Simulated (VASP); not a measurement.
# BaCuGe (P1) in VASP: further runs, part 2 of 2

VASP 6.6.1. The steps go on from the part before.

## (3) Single point, PBEsol

INCAR reads:

```
SYSTEM = BaCuGe
ALGO = Normal ; EDIFF = 1E-7
ENCUT = 520 ; GGA = PS
ISIF = 2 ; ISMEAR = 0
LASPH = .True. ; LCHARG = .False.
LREAL = .False. ; LWAVE = .False.
NBANDS = 24 ; NELM = 100
PREC = Accurate ; SIGMA = 0.1
```

KPOINTS reads:

```
k-points
0
Gamma
  4 4 2
  0 0 0
```

POSCAR reads:

```
BaCuGe
1.0
    4.2380410807     -0.0330206937     -0.0277838925
   -2.1476172999      3.6483019730      0.0118562024
   -0.0331065357     -0.0028010002      5.1016240035
Ba Cu Ge
1 1 1
Direct
   -0.0189919616      0.0265147385      0.0427146185
    0.3783482905      0.6869688337      0.4629441597
    0.6536707949      0.3236807843      0.5342122078
```

Potentials or basis: VASP PAW PBE potentials, release 64 (Ba_sv, Cu, Ge_d).

On the command line:

```bash
$ cat potpaw_PBE.64/Ba_sv/POTCAR potpaw_PBE.64/Cu/POTCAR potpaw_PBE.64/Ge_d/POTCAR > POTCAR
$ mpirun -np 1 vasp_std > vasp.out
```

OUTCAR:

```text
SYSTEM = BaCuGe
   EDIFF = 1E-7
   ENCUT = 520
   GGA = PS
   ISIF = 2
   ISMEAR = 0
   LASPH = .True.
   LREAL = .False.
   NELM = 100
   PREC = Accurate

 ion  position               nearest neighbor table
   1  0.981  0.027  0.043-   2 3.09   2 3.22   3 3.42   2 3.44   3 3.45   3 3.49   3 3.58   3 3.59
                             3 3.64   2 3.66
   2  0.378  0.687  0.463-   3 2.35   3 2.38   3 2.66   1 3.09   1 3.22   1 3.44   1 3.66
   3  0.654  0.324  0.534-   2 2.35   2 2.38   2 2.66   1 3.42   1 3.45   1 3.49   1 3.58   1 3.59
                             1 3.64

  LATTYP: Found a triclinic cell.
 ALAT       =     5.1017321922
 B/A-ratio  =     1.2970777974
 C/A-ratio  =     1.7390146603
 COS(alpha) =     0.0001470952
 COS(beta)  =     0.5741717129
 COS(gamma) =     0.7757206089

  Lattice vectors:

 A1 = (   0.0331065357,   0.0028010002,  -5.1016240035)
 A2 = (   2.1235303165,   3.6180822795,  -5.1175516936)
 A3 = (   0.0903000548,  -7.2607822521,  -5.0975525158)

Analysis of symmetry for initial positions (statically):
=====================================================================
 Subroutine PRICEL returns:
 Original cell was already a primitive cell.

 Routine SETGRP: Setting up the symmetry group for a
 triclinic supercell.

 Subroutine GETGRP returns: Found  1 space group operations
 (whereof  1 operations were pure point group operations)
 out of a pool of  2 trial point group operations.

The static configuration has the point symmetry C_1 .

Analysis of symmetry for dynamics (positions and initial velocities):
=====================================================================
 Subroutine PRICEL returns:
 Original cell was already a primitive cell.

 Routine SETGRP: Setting up the symmetry group for a
 triclinic supercell.

 Subroutine GETGRP returns: Found  1 space group operations
[... 113 lines left out ...]
   EMIN   =  10.00;   EMAX   =-10.00  energy-range for DOS
   EFERMI =   0.00;   METHOD = LEGACY
   ISMEAR =     0;   SIGMA  =   0.10  broadening in eV -4-tet -1-fermi 0-gaus
   EFERMI_NEDOS =   21; number of points for ismear=-14 and -15
   IALGO  =     38    algorithm
   IMIX   =      4    mixing-type and parameters
     AMIX     =   0.40;   BMIX     =  1.00
     AMIX_MAG =   1.60;   BMIX_MAG =  1.00
  volume/ion in A,a.u.               =      26.17       176.61
  Fermi-wavevector in a.u.,A,eV,Ry     =   1.250588  2.363270 21.279125  1.563972
  Thomas-Fermi vector in A             =   2.384576
   LORBIT       =      0    0 simple, 1 ext, 2 COOP (PROOUT), +10 PAW based schemes
   GGA     = PS    functional components
   LHFCALC =     F    Hartree Fock is set to
   AEXX    =    0.0000 exact exchange contribution
   IVDW    =     0    specifies the selected vdW correction
   LEPSILON=     F    determine dielectric tensor
   LRPA    =     F    only Hartree local field effects (RPA)
 non-spin polarized calculation
 Gauss-broadening in eV      SIGMA  =   0.10
  energy-cutoff  :      520.00
  volume of cell :       78.51
 maximum number of plane-waves:      2127
   NGX = 15   NGY = 15   NGZ = 19

 number of electron      34.9999997 magnetization

 Free energy of the ion-electron system (eV)
  ---------------------------------------------------
  ext. energy  EPLUGINS =         0.00000000
  ---------------------------------------------------
  free energy    TOTEN  =       -12.26299182 eV

  energy without entropy =      -12.25879186  energy(sigma->0) =      -12.26089184

 E-fermi :   3.7615     XC(G=0):  -9.8262

 val. band max:        3.5885008657   @ k =   0.0000   0.5000   0.0000
 cond. band min:       3.7655489251   @ k =   0.2500   0.0000   0.5000
 fundamental gap:      0.1770480594
 Fermi energy:         3.7615283607

 k-point     1 :       0.0000    0.0000    0.0000
  band No.  band energies     occupation
      1     -24.0369      2.00000
      2     -20.0842      2.00000
      3     -20.0826      2.00000
      4     -20.0512      2.00000
      5     -20.0282      2.00000
      6     -20.0227      2.00000
[... 529 lines left out ...]
     23       9.7405      0.00000
     24      10.1868      0.00000

------------------------ aborting loop because EDIFF is reached ----------------------------------------

  FORCE on cell =-STRESS in cart. coord.  units (eV):
  Direction    XX          YY          ZZ          XY          YZ          ZX
  --------------------------------------------------------------------------------------
  -------------------------------------------------------------------------------------
  Total       -0.8947494     -0.2795092     -0.2089015     -0.5313991      0.1232712      0.0050955
  in kB      -18.2584006     -5.7037091     -4.2628776    -10.8438159      2.5154917      0.1039791
  external PRESSURE =      -9.4083291 kB  Pullay stress =       0.0000000 kB

 VOLUME and BASIS-vectors are now :
 -----------------------------------------------------------------------------
  energy-cutoff  :      520.00
  volume of cell :       78.51
      direct lattice vectors                 reciprocal lattice vectors
     4.238041081 -0.033020694 -0.027783893     0.237055889  0.139540582  0.001614967
    -2.147617300  3.648301973  0.011856202     0.002146575  0.275363188  0.000165116
    -0.033106536 -0.002801000  5.101624003     0.001286039  0.000120005  0.196024425

 POSITION                                       TOTAL-FORCE (eV/Angst)
 -----------------------------------------------------------------------------------
      4.09919      0.06422      0.19097         0.248216     -0.102533     -0.591422
      0.11278      2.49248      2.35940        -0.614338     -0.426965      0.732957
      2.05746      1.15780      2.71103         0.366122      0.529499     -0.141535
 -----------------------------------------------------------------------------------
    total drift:                               -0.000763      0.000944      0.000062

  FREE ENERGIE OF THE ION-ELECTRON SYSTEM (eV)
  ---------------------------------------------------
  free  energy   TOTEN  =       -12.2629918190 eV

  energy  without entropy=      -12.2587918632  energy(sigma->0) =      -12.26089184
```

stdout:

```text
POSCAR found type information on POSCAR BaCuGe
 POSCAR found :  3 types and       3 ions
 scaLAPACK will be used
 -----------------------------------------------------------------------------
|                                                                             |
|                                                                             |
|     You enforced a specific xc type in the INCAR file but a different       |
|     I HOPE YOU KNOW WHAT YOU ARE DOING!                                     |
|                                                                             |
 -----------------------------------------------------------------------------

 LDA part: xc-table for (Slater+PW92), standard interpolation
 POSCAR, INCAR and KPOINTS ok, starting setup
 FFT: planning ... GRIDC
 FFT: planning ... GRID_SOFT
 FFT: planning ... GRID
 WAVECAR not read
 entering main loop
```

Wall time 32 s (1 thread of Intel Xeon Platinum 8259CL at 2.50GHz (Skylake/Cascade Lake), shared host); peak memory 0.21 GiB.

What came out:

| Item | Value |
| --- | --- |
| Free energy | -12.2630 eV |
| Pressure | -0.9 GPa |
| Largest force | 1.047 eV/Å |
| Band gap on the k mesh | zero (an odd number of electrons rules out a gap without spin polarisation) |

Forces on the atoms (eV/Å):
```
Ba   0.248 -0.103 -0.591
Cu  -0.614 -0.427  0.733
Ge   0.366  0.529 -0.142
```

Levels at points of the mesh, in eV from the Fermi level:
| k point | band 16 | band 17 | band 18 | band 19 | band 20 | band 21 |
| --- | --- | --- | --- | --- | --- | --- |
| (0.00, 0.00, 0.00) | -0.68 | 0.35 | 0.54 | 1.12 | 2.33 | 3.95 |
| (0.50, 0.00, 0.00) | -2.76 | -1.10 | -0.23 | 0.73 | 3.04 | 3.51 |
| (0.00, 0.50, 0.00) | -2.83 | -0.78 | -0.17 | 0.80 | 2.62 | 3.44 |
| (0.50, 0.50, 0.00) | -2.87 | -0.92 | 0.16 | 0.64 | 3.24 | 3.69 |
| (0.00, 0.00, 0.50) | -2.81 | 1.19 | 1.99 | 2.33 | 2.51 | 2.69 |
| (0.50, 0.00, 0.50) | -2.81 | -0.83 | -0.75 | 0.55 | 3.12 | 4.03 |
| (0.00, 0.50, 0.50) | -2.84 | -0.91 | -0.71 | 0.79 | 3.33 | 3.88 |
| (0.50, 0.50, 0.50) | -2.79 | -0.71 | -0.59 | 0.47 | 3.33 | 3.89 |

Caveat: the k points lie up to 0.62 Å⁻¹ apart, too coarse for converged energies and pressures of a metal; the PAW data sets were made with another functional, which shifts forces and pressure a little; spin-orbit coupling is left out, which moves the levels of the heavy elements.

The gap in the log of VASP goes by the Fermi energy; the results here count the filled bands.